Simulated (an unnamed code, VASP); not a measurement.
# Si24O47 (V_O) in two plane-wave programs, part 2 of 3

Wanted: the spread between two codes on one cell, functional and k mesh. Of the first pair: The structure shown is the start of the unnamed-code relaxation below; VASP solves that cell, so the two are compared at the walk's first step.

VASP 6.6.1 and the unnamed code.

So far: Starting point; the unnamed code: relaxation, PBEsol.

### 3. VASP: single point, PBEsol, start cell, pair 1

Level of this step: PBEsol, spin-polarised from a ferromagnetic start; plane waves and PAW (Si, O) (VASP).

The same cell, functional and mesh now go to VASP, with its own data sets.

Lines of VASP's logs that name or quote its potential files are left out.

File INCAR:

```
SYSTEM = Si24O47
PREC = Accurate
ENCUT = 520
EDIFF = 1E-06
NELM = 200
ISMEAR = 0
SIGMA = 0.01
LREAL = Auto
ALGO = Normal
GGA = PS
NELECT = 377
NBANDS = 240
ISPIN = 2
MAGMOM = 0 -0 0 0 0.03 0 0 0 0.03 -0 0 0 0 0 0 0 -0 0 0 0 0 -0 0 0 0.05 -0 0.04 0 -0 0 0 0.05 0 0.02 0 0 0.01 0 0.04 0 0.03 0 0 0 0 -0 0 0 0 0 0 0 0 0 0 0 0 -0 0 0 0 0 0 0 0 0 0 0 0 0 0
LORBIT = 11
LWAVE = .FALSE.
LCHARG = .FALSE.
ISIF = 2
ISYM = 0
NUPDOWN = 1
LASPH = .TRUE.
GGA_COMPAT = .FALSE.
NCORE = 2
```

File POSCAR:

```
Si24O47
1.0
    9.8959733380      0.0000000000      0.0000000000
   -4.9479866690      8.5701643059      0.0000000000
    0.0000000000      0.0000000000     10.8824784213
Si O
24 47
Direct
    0.0047772865      0.2353678329      0.1649567250
    0.2657703037      0.2654075137      0.0045310451
    0.2323663031      0.9996767857      0.3294349744
    0.0030039392      0.2373017515      0.6627675903
    0.2677453771      0.2620575195      0.4989805437
    0.2344516463      0.9956219042      0.8360673596
    0.0045683088      0.7405642148      0.1671734075
    0.2665632943      0.7634572415      0.0038851444
    0.2357775149      0.5026749600      0.3293071542
    0.9948310002      0.7335380951      0.6686201174
    0.2627080230      0.7684660136      0.5002288807
    0.2366839815      0.5054127139      0.8346486571
    0.4950034133      0.2352911716      0.1668301034
    0.7617506406      0.2643669268      0.9962157517
    0.7322571825      0.0025781303      0.3348394418
    0.4975088768      0.2301539305      0.6689900699
    0.7612630417      0.2644939956      0.4966026847
    0.7378008227      0.0049483299      0.8357639361
    0.4948906414      0.7350698044      0.1667519043
    0.7615220957      0.7594930234      0.0017969252
    0.7368366739      0.4959938746      0.3329806740
    0.5016929916      0.7400469552      0.6642145034
    0.7642679453      0.7602727051      0.4975781978
    0.7384003076      0.5049614973      0.8356569752
    0.0690327097      0.3616416080      0.2760989624
    0.1303986607      0.2087369549      0.1058088935
    0.2054203857      0.1299329815      0.3963225869
    0.4246014830      0.2927426955      0.0635355269
    0.3608375687      0.0689676392      0.2265295555
    0.0740257965      0.3713254363      0.7762952218
    0.2923914222      0.4216952991      0.9414020045
    0.1357313010      0.2043278212      0.6104161886
    0.2106416854      0.1323901106      0.8934438116
    0.4296074549      0.2911571950      0.5618189868
    0.3697607899      0.0767303842      0.7228991132
    0.0759613128      0.8692648979      0.2776215934
    0.2897785190      0.9241941831      0.4438196717
    0.1289357773      0.7067571617      0.1057832559
    0.2053543726      0.6377146114      0.3942726862
    0.4320697889      0.7985171294      0.0580864005
    0.3676369628      0.5705936112      0.2298441498
    0.0708266033      0.8616205870      0.7714625911
    0.2921400239      0.9220315642      0.9386330581
    0.1294080849      0.7059537932      0.6043270426
    0.2017184134      0.6294232885      0.8951445271
    0.4301787062      0.7992976279      0.5607876041
    0.3722143263      0.5759005106      0.7250797745
    0.5770591501      0.3715044294      0.2756892211
    0.7890901353      0.4220290150      0.4395404075
    0.6339901357      0.2066783012      0.1118107432
    0.7056416005      0.1364034525      0.3892813600
    0.9327826341      0.2961483479      0.0581499890
    0.8682112021      0.0695943483      0.2236871883
    0.5687934016      0.3640634985      0.7772133031
    0.7933878971      0.4255582355      0.9361816863
    0.6294975584      0.2058057392      0.6041663255
    0.7055044158      0.1375068153      0.8949011083
    0.9324476883      0.2969469323      0.5613576029
    0.8632623784      0.0674606670      0.7243339885
    0.5761051840      0.8708803861      0.2710162966
    0.7986575959      0.9320124696      0.4417815330
    0.6368662940      0.7104248860      0.1042423386
    0.7108358906      0.6354271407      0.3899168770
    0.9257693042      0.7936661139      0.0638456584
    0.8666028829      0.5704306038      0.2301353518
    0.5711739965      0.8628710881      0.7703307717
    0.7977951511      0.9257827174      0.9395547231
    0.6363967635      0.7035755424      0.6084508274
    0.7068913267      0.6365218688      0.8889367500
    0.9286750617      0.7916677858      0.5630727453
    0.8616372006      0.5681116285      0.7246542281
```

File KPOINTS:

```
Points of the shifted mesh
1
Reciprocal
 0.2500000000  0.2500000000  0.2500000000 1
```

The projector-augmented-wave data sets are Si and O (PBE family, release 64).

On the command line:

```
mpirun -np 8 vasp_std
```

Numbers of over 12 decimals in the logs are rounded to 6 here.

What it wrote:

```text
[banner, memory and clock lines left out]
running    8 mpi-ranks, on    1 nodes
[...]
|                                                                             |
|               ----> ADVICE to this user running VASP <----                  |
|                                                                             |
|     You enforced a specific xc type in the INCAR file but a different       |
|     [... a line on the potential file left out ...]
|     I HOPE YOU KNOW WHAT YOU ARE DOING!                                     |
|                                                                             |

 LDA part: xc-table for (Slater+PW92), standard interpolation
 POSCAR, INCAR and KPOINTS ok, starting setup
[...]
entering main loop
       N       E                     dE             d eps       ncg     rms          rms(c)
DAV:   1     0.240049646327E+04    0.24005E+04   -0.19687E+05   976   0.145E+03
DAV:   2    -0.444746695189E+03   -0.28452E+04   -0.27819E+04  1144   0.336E+02
DAV:   3    -0.645388796068E+03   -0.20064E+03   -0.19959E+03  1144   0.947E+01
DAV:   4    -0.648726041020E+03   -0.33372E+01   -0.33252E+01  1160   0.129E+01
DAV:   5    -0.648804377641E+03   -0.78337E-01   -0.78228E-01  1160   0.184E+00BRMIX: very serious problems
 the old and the new charge density differ
 old charge density:   378.00000 new  377.00000
    0.692E+01
DAV:   6    -0.580603035984E+03    0.68201E+02   -0.28590E+02  1112   0.329E+01    0.335E+01
DAV:   7    -0.579860489617E+03    0.74255E+00   -0.85175E+00  1184   0.617E+00    0.123E+01
DAV:   8    -0.579554921724E+03    0.30557E+00   -0.74762E-01  1160   0.261E+00    0.488E+00
DAV:   9    -0.579541974989E+03    0.12947E-01   -0.15926E-01  1152   0.128E+00    0.164E+00
[...]
DAV:  16    -0.579556627380E+03    0.17924E-04   -0.94504E-05  1240   0.444E-02    0.125E-02
DAV:  17    -0.579556633456E+03   -0.60760E-05   -0.70389E-05  1152   0.228E-02    0.142E-02
DAV:  18    -0.579556633169E+03    0.28712E-06   -0.63794E-06  1136   0.683E-03
   1 F= -.57955663E+03 E0= -.57955663E+03  d E =-.237056E-15  mag=     1.0000
```

Parts of OUTCAR (step 3):

```text
  Total       -3.6915986      1.0000001      3.6522410     -5.2599578      1.5434982     -1.6128588
  in kB       -6.4083995      1.7359418      6.3400769     -9.1309794      2.6794226     -2.7998286
  external PRESSURE =       0.5558731 kB  Pullay stress =       0.0000000 kB

 POSITION                                       TOTAL-FORCE (eV/Angst)
 -----------------------------------------------------------------------------------
     -1.11732      2.01714      1.79514        -4.053075     -1.624284      0.293346
      1.31682      2.27459      0.04931        -0.398676     -1.080318     -2.500135
     -2.64690      8.56739      3.58507         1.935928     -0.160912      3.152716
     -1.14444      2.03372      7.21255        -1.018945     -0.685310      3.722552
      1.35294      2.24588      5.43014         0.399693     -0.837813      2.325339
     -2.60620      8.53264      9.09848        -0.497986      0.592422     -2.306937
     -3.61909      6.34676      1.81926        -2.147720     -1.842646      1.534858
     -1.13967      6.54295      0.04228        -1.132951     -0.265957     -1.718030
     -0.15398      4.30801      3.58368        -3.350910     -0.338334      1.230773
      6.21528      6.28654      7.27624         1.540181     -1.628229     -0.464357
     -1.20261      6.58588      5.44373         1.276335     -0.528873      2.745125
     -0.15856      4.33147      9.08305         2.000774     -1.727259     -0.928775
      3.73432      2.01648      1.81553         2.678229     -0.060459      1.573693
      6.23018      2.26567     10.84130         1.069477      1.639573      3.641389
[...]
-----------------------------------------------------------------------------------
    total drift:                               -0.003243      0.020921     -0.000008

  FREE ENERGIE OF THE ION-ELECTRON SYSTEM (eV)
  ---------------------------------------------------
  free  energy   TOTEN  =      -579.5566331687 eV

  energy  without entropy=     -579.5566331687  energy(sigma->0) =     -579.55663317

 magnetization (x)
# of ion       s       p       d       tot
------------------------------------------
    1       -0.000   0.000   0.000  -0.000
    2       -0.000  -0.000   0.000  -0.000
    3        0.001   0.002   0.000   0.002
    4       -0.000  -0.000   0.000  -0.001
    5        0.033   0.060   0.000   0.092
    6        0.000   0.000   0.000   0.000
    7        0.000   0.000   0.000   0.000
    8       -0.000   0.000   0.000   0.000
    9        0.027   0.050   0.000   0.077
   10       -0.000  -0.000   0.000  -0.000
   11       -0.000  -0.000   0.000  -0.000
   12       -0.000  -0.000   0.000  -0.000
   13       -0.000  -0.000   0.000  -0.000
[...]
--------------------------------------------------
tot          0.078   0.422   0.000   0.501

[... 3 further parts left out ...]
[key lines of the parts left out:]
E-fermi :   1.1706
```

The run ends at a pressure of 0.06 GPa, with forces up to 5.2 eV/Å.

### 4. Differences

Known differences besides the potentials themselves: VASP starts from the moments at which the unnamed code ended; fixed occupations in the unnamed code, narrow Gaussian smearing in VASP; the cutoff is 420 eV in the unnamed code and 520 eV in VASP (PREC = Accurate, projectors in real space); the unnamed code makes its cores anew for this functional, VASP keeps those of its PBE data sets. Total energies have different zeros and are not compared.

Forces on 9 of the 71 atoms, those with the largest forces and the largest differences (eV/Å; atoms numbered as in POSCAR):

| atom | unnamed code x, y, z | VASP x, y, z |
| --- | --- | --- |
| Si1 | -4.041, -1.602, 0.263 | -4.053, -1.624, 0.293 |
| Si4 | -1.036, -0.653, 3.653 | -1.019, -0.685, 3.723 |
| Si5 | 0.449, -0.925, 2.357 | 0.400, -0.838, 2.325 |
| Si9 | -3.348, -0.284, 1.144 | -3.351, -0.338, 1.231 |
| Si14 | 1.052, 1.605, 3.580 | 1.069, 1.640, 3.641 |
| Si16 | 1.658, 3.403, 0.762 | 1.684, 3.432, 0.748 |
| O35 | -2.033, -3.962, 2.474 | -2.079, -4.045, 2.519 |
| O62 | -3.330, -1.057, 2.623 | -3.378, -1.077, 2.680 |
| O66 | 0.850, 2.854, 2.453 | 0.857, 2.909, 2.517 |

The forces differ by 32 meV/Å r.m.s., which is 2.1 % of the r.m.s. force of 1.486 eV/Å (both taken over all components). Moments aren't recorded for both runs of this pair, so they may hold unlike magnetic states. The cell carries a charge of +1 e against a uniform background, so its pressure also hangs on how the neutralising background is counted, and in a defect's cell a gap may be the spacing between its levels.

### 5. The unnamed code: relaxation, PBEsol

This run makes the geometry at which the two programs are then compared.

The structure compared here is the end of the unnamed-code relaxation.

This is the run of step 2 again, met here at its other cell.

### 6. VASP: single point, PBEsol, relaxed atoms in a fixed cell, pair 2

The same cell, functional and mesh now go to VASP, with its own data sets.

INCAR is that of step 3.

File POSCAR:

```
Si24O47
1.0
    9.8959733400      0.0000000000      0.0000000000
   -4.9479866600      8.5701643000      0.0000000000
    0.0000000000      0.0000000000     10.8824784200
Si O
24 47
Direct
    0.9976144423      0.2283235030      0.1660658807
    0.2637164299      0.2630629411      0.9984654409
    0.2361223448      0.9912127566      0.3271236418
    0.9938641737      0.2425917334      0.6659574328
    0.2618893272      0.2577106389      0.4961570347
    0.2318822366      0.9978462656      0.8332407173
    0.9974607476      0.7334683943      0.1631550220
    0.2656627901      0.7654024840      0.0007250616
    0.2377148945      0.4893407663      0.3320642271
    0.9981993868      0.7332352065      0.6669535494
    0.2693821075      0.7603673046      0.5076462139
    0.2377974918      0.5023857456      0.8335421040
    0.5005432428      0.2362628437      0.1647654928
    0.7701254126      0.2716662125      0.0021324512
    0.7342702211      0.9987077060      0.3345762305
    0.4950843012      0.2388909037      0.6668447239
    0.7563795151      0.2655808380      0.4971388454
    0.7421653779      0.0052776461      0.8360381722
    0.5035565071      0.7336508122      0.1688793225
    0.7664297742      0.7663021643      0.9977695033
    0.7305185082      0.5022105159      0.3306918735
    0.5064160951      0.7404633258      0.6720025351
    0.7668472861      0.7672768449      0.5000689476
    0.7347082415      0.5014146569      0.8334665159
    0.0747445060      0.3520447019      0.2824332514
    0.1335314123      0.2043023624      0.1073064017
    0.2115197919      0.1271601693      0.3926022651
    0.4262343881      0.2914944733      0.0567522802
    0.3691879371      0.0712193186      0.2231565350
    0.0751458717      0.3707501001      0.7731045767
    0.2928903225      0.4260927518      0.9403814544
    0.1272523224      0.2230296610      0.5919634041
    0.2018499366      0.1305672187      0.8924739309
    0.4255390244      0.3090946931      0.5613231769
    0.3559687097      0.0757401183      0.7203601549
    0.0698387438      0.8670636318      0.2691978071
    0.2890554835      0.9071165689      0.4284935293
    0.1339739171      0.7057819615      0.1082865363
    0.2178107069      0.6070729763      0.4189158139
    0.4235853402      0.7878205743      0.0652184027
    0.3731864756      0.5654475738      0.2313678477
    0.0692585780      0.8624561069      0.7757202211
    0.2969791587      0.9279902701      0.9386341025
    0.1344712380      0.7062921411      0.6099903753
    0.2088039724      0.6352734738      0.8931371872
    0.4352417351      0.8058541909      0.5680794308
    0.3694403477      0.5756669407      0.7261055231
    0.5665902945      0.3681777064      0.2724970154
    0.7880624315      0.4281655953      0.4372377231
    0.6375555100      0.2112083839      0.1083939286
    0.7066855504      0.1344545111      0.3906132198
    0.9320277218      0.3020865023      0.0658577413
    0.8613446737      0.0673524162      0.2234861182
    0.5714350601      0.3650117671      0.7761895887
    0.7963881919      0.4326534723      0.9417958710
    0.6187764844      0.2034557974      0.5991756503
    0.7165691450      0.1412124417      0.8944985513
    0.9162224446      0.3005737504      0.5642317197
    0.8703672590      0.0763030985      0.7254992689
    0.5709712561      0.8603076498      0.2791528825
    0.7979888046      0.9314856296      0.4421931360
    0.6366196343      0.7073045586      0.1070398260
    0.7030866199      0.6362486912      0.3916401376
    0.9288172785      0.7919727445      0.0538486207
    0.8627229830      0.5729347087      0.2239159508
    0.5785605077      0.8688458052      0.7807337262
    0.8007838779      0.9326604934      0.9429896959
    0.6362920254      0.7095908542      0.6081178723
    0.7044653678      0.6356962923      0.8897905657
    0.9293021105      0.7932705967      0.5574898639
    0.8626923087      0.5702484487      0.7236429105
```

KPOINTS is that of step 3.

On the command line:

```
mpirun -np 8 vasp_std
```

What it wrote:

```text
[banner, memory and clock lines left out]
running    8 mpi-ranks, on    1 nodes
[...]
[... a notice as in an earlier step ...]

 LDA part: xc-table for (Slater+PW92), standard interpolation
 POSCAR, INCAR and KPOINTS ok, starting setup
[...]
entering main loop
       N       E                     dE             d eps       ncg     rms          rms(c)
DAV:   1     0.239389535597E+04    0.23939E+04   -0.19686E+05   976   0.145E+03
DAV:   2    -0.447494485556E+03   -0.28414E+04   -0.27786E+04  1144   0.336E+02
DAV:   3    -0.647286351076E+03   -0.19979E+03   -0.19875E+03  1152   0.943E+01
DAV:   4    -0.650606499614E+03   -0.33201E+01   -0.33095E+01  1168   0.128E+01
DAV:   5    -0.650677519737E+03   -0.71020E-01   -0.70933E-01  1168   0.176E+00BRMIX: very serious problems
 the old and the new charge density differ
 old charge density:   378.00000 new  377.00000
    0.686E+01
DAV:   6    -0.583954273026E+03    0.66723E+02   -0.28427E+02  1088   0.327E+01    0.332E+01
DAV:   7    -0.583398567812E+03    0.55571E+00   -0.76155E+00  1184   0.546E+00    0.122E+01
DAV:   8    -0.583159966176E+03    0.23860E+00   -0.49939E-01  1152   0.212E+00    0.468E+00
DAV:   9    -0.583170508471E+03   -0.10542E-01   -0.11282E-01  1152   0.971E-01    0.170E+00
[...]
DAV:  16    -0.583191591126E+03    0.12814E-05   -0.44400E-05  1232   0.249E-02    0.749E-03
DAV:  17    -0.583191591762E+03   -0.63628E-06   -0.14483E-05  1168   0.132E-02    0.820E-03
DAV:  18    -0.583191591417E+03    0.34599E-06   -0.17255E-06   832   0.422E-03
   1 F= -.58319159E+03 E0= -.58319159E+03  d E =-.211466E-26  mag=     1.0000
```

Parts of OUTCAR (step 6):

```text
  Total       -3.5931803     -8.0888174     -6.0674423      1.5899935      3.5782954     -0.3614755
  in kB       -6.2375511    -14.0417143    -10.5327253      2.7601358      6.2117118     -0.6275004
  external PRESSURE =     -10.2706636 kB  Pullay stress =       0.0000000 kB

 POSITION                                       TOTAL-FORCE (eV/Angst)
 -----------------------------------------------------------------------------------
      8.74262      1.95677      1.80721         0.008212     -0.004453      0.020379
      1.30810      2.25449     10.86578         0.003967      0.016145      0.005421
     -2.56785      8.49486      3.55992        -0.021467      0.015691      0.020894
      8.63491      2.07905      7.24727         0.028064     -0.007444     -0.018787
      1.31650      2.20862      5.39942        -0.038741      0.062958     -0.051217
     -2.64263      8.55171      9.06772        -0.009389     -0.001178      0.000947
      6.24165      6.28594      1.77553         0.007479     -0.018174     -0.000594
     -1.15821      6.55963      0.00789         0.015977      0.020339      0.004854
     -0.06883      4.19373      3.61368         0.025530     -0.044535      0.056375
      6.25012      6.28395      7.25811         0.015712     -0.015502     -0.008492
     -1.09649      6.51647      5.52445         0.004038     -0.007796     -0.024061
     -0.13256      4.30553      9.07100        -0.015712     -0.001941     -0.001025
      3.78434      2.02481      1.79306         0.008693     -0.022277      0.003467
      6.27694      2.32822      0.02321         0.013219      0.017747      0.002012
[...]
-----------------------------------------------------------------------------------
    total drift:                                0.008532     -0.009656      0.015079

  FREE ENERGIE OF THE ION-ELECTRON SYSTEM (eV)
  ---------------------------------------------------
  free  energy   TOTEN  =      -583.1915914165 eV

  energy  without entropy=     -583.1915914165  energy(sigma->0) =     -583.19159142

 magnetization (x)
# of ion       s       p       d       tot
------------------------------------------
    1        0.000   0.001   0.000   0.001
    2       -0.000  -0.000   0.000  -0.000
    3        0.001   0.002   0.000   0.004
    4        0.000   0.000   0.000   0.000
    5        0.035   0.064   0.000   0.099
    6        0.000   0.000   0.000   0.000
    7        0.000   0.000   0.000   0.000
    8        0.000   0.000   0.000   0.000
    9        0.028   0.052   0.000   0.080
   10       -0.000  -0.000   0.000  -0.000
   11        0.000   0.001   0.000   0.001
   12        0.000  -0.000   0.000  -0.000
   13        0.000  -0.000   0.000   0.000
[...]
--------------------------------------------------
tot          0.094   0.375   0.000   0.469

[... 1 part as in an earlier step ...]

[... 2 further parts left out ...]
[key lines of the parts left out:]
E-fermi :   0.9184
```

The run ends at a pressure of -1.03 GPa, with forces up to 0.090 eV/Å.

### 7. Differences

What differs besides the data sets and the points named for the pairs above, as far as they apply: site moments are counted in spheres of each program's own size. Total energies have different zeros and are not compared.

Both answers:

| quantity | unnamed code | VASP | difference |
| --- | --- | --- | --- |
| total moment, fixed by the input (μB) | 1.00 | 1.00 | 0.00 |
| moment on Si5 (μB) | 0.03 | 0.10 | -0.07 |
| moment on Si9 (μB) | 0.03 | 0.08 | -0.05 |
| moment on O25 (μB) | 0.05 | 0.06 | 0.00 |
| moment on O32 (μB) | 0.05 | 0.05 | 0.00 |

The largest component of a force difference here is 65 meV/Å. The cell carries a charge of +1 e against a uniform background, so its pressure also hangs on how the neutralising background is counted, and in a defect's cell a gap may be the spacing between its levels.

[end of part 2 of 3]

[Lines on the potential files, build, host, timing and source positions are cut from VASP's logs without a mark.]

[Logs are printed without paths, hosts, clocks, repeated set-up lines and the standing remarks that a program may print on its own settings, such as how far it seeks lower states.]

[Hosts, paths, dates, database ids (printed as entryN), source tags and the programs' standing remarks are cut or masked in the printed files.]

[VASP runs that did not converge can be left out without a line of their own.]
